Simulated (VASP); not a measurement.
# In2Au3 (P-3m1) in VASP: notebook, part 2 of 2

VASP 6.6.1. The steps go on from the part before.

## Step 3: Single point, PBEsol

INCAR

```
SYSTEM = In2Au3
PREC = Accurate ; ENCUT = 520
EDIFF = 1E-6 ; ISMEAR = 1
SIGMA = 0.1 ; LREAL = .FALSE.
LASPH = .TRUE. ; NELM = 80
ALGO = Normal ; ISIF = 2
LWAVE = .FALSE. ; LCHARG = .FALSE.
GGA = PS ; NBANDS = 38
```

KPOINTS

```
Automatic mesh
0
G
  5 5 4
  0 0 0
```

POSCAR

```
In2Au3
1.0
    4.6202050000      0.0000000000      0.0000000000
   -2.3101030000      4.0012150000      0.0000000000
    0.0000000000      0.0000000000      5.7461980000
In Au
2 3
Direct
    0.6666666667      0.3333333333      0.3216700000
    0.3333333333      0.6666666667      0.6783300000
    0.6666666667      0.3333333333      0.8065450000
    0.3333333333      0.6666666667      0.1934550000
    0.0000000000      0.0000000000      0.0000000000
```

Potentials or basis: VASP PAW PBE potentials, release 64 (In_d, Au).

Launch:

```console
$ cat potpaw_PBE.64/In_d/POTCAR potpaw_PBE.64/Au/POTCAR > POTCAR
$ mpirun -np 1 vasp_std > vasp.out
```

OUTCAR:

```text
SYSTEM = In2Au3
   PREC = Accurate
   ENCUT = 520
   EDIFF = 1E-6
   ISMEAR = 1
   LREAL = .FALSE.
   LASPH = .TRUE.
   NELM = 80
   ISIF = 2
   GGA = PS

 ion  position               nearest neighbor table
   1  0.667  0.333  0.322-   4 2.77   4 2.77   4 2.77   3 2.79   3 2.96   5 3.25   5 3.25   5 3.25
                             2 3.36   2 3.36   2 3.36
   2  0.333  0.667  0.678-   3 2.77   3 2.77   3 2.77   4 2.79   4 2.96   5 3.25   5 3.25   5 3.25
                             1 3.36   1 3.36   1 3.36
   3  0.667  0.333  0.807-   2 2.77   2 2.77   2 2.77   1 2.79   5 2.89   5 2.89   5 2.89   1 2.96
                             4 3.47   4 3.47   4 3.47
   4  0.333  0.667  0.193-   1 2.77   1 2.77   1 2.77   2 2.79   5 2.89   5 2.89   5 2.89   2 2.96
                             3 3.47   3 3.47   3 3.47
   5  0.000  0.000  0.000-   3 2.89   4 2.89   3 2.89   4 2.89   3 2.89   4 2.89   2 3.25   1 3.25
                             1 3.25   2 3.25   1 3.25   2 3.25

  LATTYP: Found a hexagonal cell.
 ALAT       =     4.6202050000
 C/A-ratio  =     1.2437106146

  Lattice vectors:

 A1 = (   4.6202050000,   0.0000000000,   0.0000000000)
 A2 = (  -2.3101030000,   4.0012150000,   0.0000000000)
 A3 = (   0.0000000000,   0.0000000000,   5.7461980000)

Analysis of symmetry for initial positions (statically):
=====================================================================
 Subroutine PRICEL returns:
 Original cell was already a primitive cell.

 Routine SETGRP: Setting up the symmetry group for a
 hexagonal supercell.

 Subroutine GETGRP returns: Found 12 space group operations
 (whereof 12 operations were pure point group operations)
 out of a pool of 24 trial point group operations.

The static configuration has the point symmetry D_3d.

Analysis of symmetry for dynamics (positions and initial velocities):
=====================================================================
[... 128 lines left out ...]
     AMIX_MAG =   1.60;   BMIX_MAG =  1.00
  volume/ion in A,a.u.               =      21.25       143.37
  Fermi-wavevector in a.u.,A,eV,Ry     =   1.345698  2.543000 24.638831  1.810903
  Thomas-Fermi vector in A             =   2.473590
   LORBIT       =      0    0 simple, 1 ext, 2 COOP (PROOUT), +10 PAW based schemes
   GGA     = PS    functional components
   LHFCALC =     F    Hartree Fock is set to
   AEXX    =    0.0000 exact exchange contribution
   IVDW    =     0    specifies the selected vdW correction
   LEPSILON=     F    determine dielectric tensor
   LRPA    =     F    only Hartree local field effects (RPA)
 non-spin polarized calculation
 Methfessel and Paxton  Order N= 1 SIGMA  =   0.10
  energy-cutoff  :      520.00
  volume of cell :      106.23
 maximum number of plane-waves:      2890
 NGX is ok and might be reduce to    36
   NGX = 17   NGY = 17   NGZ = 21

 number of electron      59.0000004 magnetization

 Free energy of the ion-electron system (eV)
  ---------------------------------------------------
  ext. energy  EPLUGINS =         0.00000000
  ---------------------------------------------------
  free energy    TOTEN  =       -18.59428031 eV

  energy without entropy =      -18.59596418  energy(sigma->0) =      -18.59484160

 E-fermi :   8.0652     XC(G=0): -11.3871

 val. band max:        7.9317584446   @ k =   0.2000   0.2000   0.2500
 cond. band min:       8.1154429146   @ k =   0.4000   0.2000   0.0000
 fundamental gap:      0.1836844699
 Fermi energy:         8.0652266040

 k-point     1 :       0.0000    0.0000    0.0000
  band No.  band energies     occupation
      1      -6.6741      2.00000
      2      -6.6482      2.00000
      3      -6.6482      2.00000
      4      -6.5949      2.00000
      5      -6.5949      2.00000
      6      -6.5352      2.00000
[... 686 lines left out ...]
     37      14.7675      0.00000
     38      16.4051      0.00000

------------------------ aborting loop because EDIFF is reached ----------------------------------------

  FORCE on cell =-STRESS in cart. coord.  units (eV):
  Direction    XX          YY          ZZ          XY          YZ          ZX
  --------------------------------------------------------------------------------------
  -------------------------------------------------------------------------------------
  Total       -0.9021784     -0.9021785     -2.6743436      0.0000001      0.0000000      0.0000000
  in kB      -13.6072168    -13.6072175    -40.3361143      0.0000017      0.0000000      0.0000000
  external PRESSURE =     -22.5168495 kB  Pullay stress =       0.0000000 kB

 VOLUME and BASIS-vectors are now :
 -----------------------------------------------------------------------------
  energy-cutoff  :      520.00
  volume of cell :      106.23
      direct lattice vectors                 reciprocal lattice vectors
     4.620205000  0.000000000  0.000000000     0.216440612  0.124962070  0.000000000
    -2.310103000  4.001215000  0.000000000     0.000000000  0.249924086  0.000000000
     0.000000000  0.000000000  5.746198000     0.000000000  0.000000000  0.174028114

 POSITION                                       TOTAL-FORCE (eV/Angst)
 -----------------------------------------------------------------------------------
      2.31010      1.33374      1.84838        -0.000000      0.000000     -0.012626
     -0.00000      2.66748      3.89782         0.000000      0.000000      0.012626
      2.31010      1.33374      4.63457        -0.000000     -0.000000      0.151840
     -0.00000      2.66748      1.11163         0.000000      0.000000     -0.151840
      0.00000      0.00000      0.00000        -0.000000      0.000000      0.000000
 -----------------------------------------------------------------------------------
    total drift:                                0.000000      0.000000      0.000000

  FREE ENERGIE OF THE ION-ELECTRON SYSTEM (eV)
  ---------------------------------------------------
  free  energy   TOTEN  =       -18.5942803077 eV

  energy  without entropy=      -18.5959641802  energy(sigma->0) =      -18.59484160
```

OSZICAR:

```text
N       E                     dE             d eps       ncg     rms          rms(c)
DAV:   1     0.615659359372E+03    0.61566E+03   -0.27441E+04  1298   0.191E+03
DAV:   2     0.560760821113E+02   -0.55958E+03   -0.53050E+03  1336   0.516E+02
DAV:   3    -0.169933119383E+02   -0.73069E+02   -0.70046E+02  1446   0.175E+02
DAV:   4    -0.200793303672E+02   -0.30860E+01   -0.30649E+01  1494   0.363E+01
DAV:   5    -0.202005235210E+02   -0.12119E+00   -0.12117E+00  1872   0.728E+00    0.124E+01
DAV:   6    -0.186946005786E+02    0.15059E+01   -0.54005E+00  1418   0.151E+01    0.789E+00
DAV:   7    -0.186222192024E+02    0.72381E-01   -0.22516E-01  1664   0.454E+00    0.440E+00
DAV:   8    -0.185957911753E+02    0.26428E-01   -0.62083E-02  1790   0.239E+00    0.414E-01
DAV:   9    -0.185942844109E+02    0.15068E-02   -0.91660E-03  1678   0.118E+00    0.227E-01
DAV:  10    -0.185942559634E+02    0.28447E-04   -0.89137E-04  1816   0.252E-01    0.853E-02
DAV:  11    -0.185942759205E+02   -0.19957E-04   -0.42204E-05  1544   0.411E-02    0.237E-02
DAV:  12    -0.185942797785E+02   -0.38580E-05   -0.38629E-06  1342   0.160E-02    0.391E-03
DAV:  13    -0.185942803077E+02   -0.52925E-06   -0.55756E-07   930   0.526E-03
   1 F= -.18594280E+02 E0= -.18594842E+02  d E =0.168387E-02
```

Run time: 2.9 min. Hardware: 1 thread of AMD EPYC 7R13, shared host; peak memory 0.23 GiB.

Results:

- Free energy: -18.5943 eV
- Pressure: -2.3 GPa
- Largest force: 0.152 eV/Å
- Band gap on the k mesh: zero (an odd number of electrons rules out a gap without spin polarisation)

Forces on the atoms (eV/Å):
```
In   0.000  0.000 -0.013
In   0.000  0.000  0.013
Au   0.000  0.000  0.152
Au   0.000  0.000 -0.152
Au   0.000  0.000  0.000
```

Caveat: the PAW data sets were made with another functional, which shifts forces and pressure a little; spin-orbit coupling is left out, which moves the levels of the heavy elements.
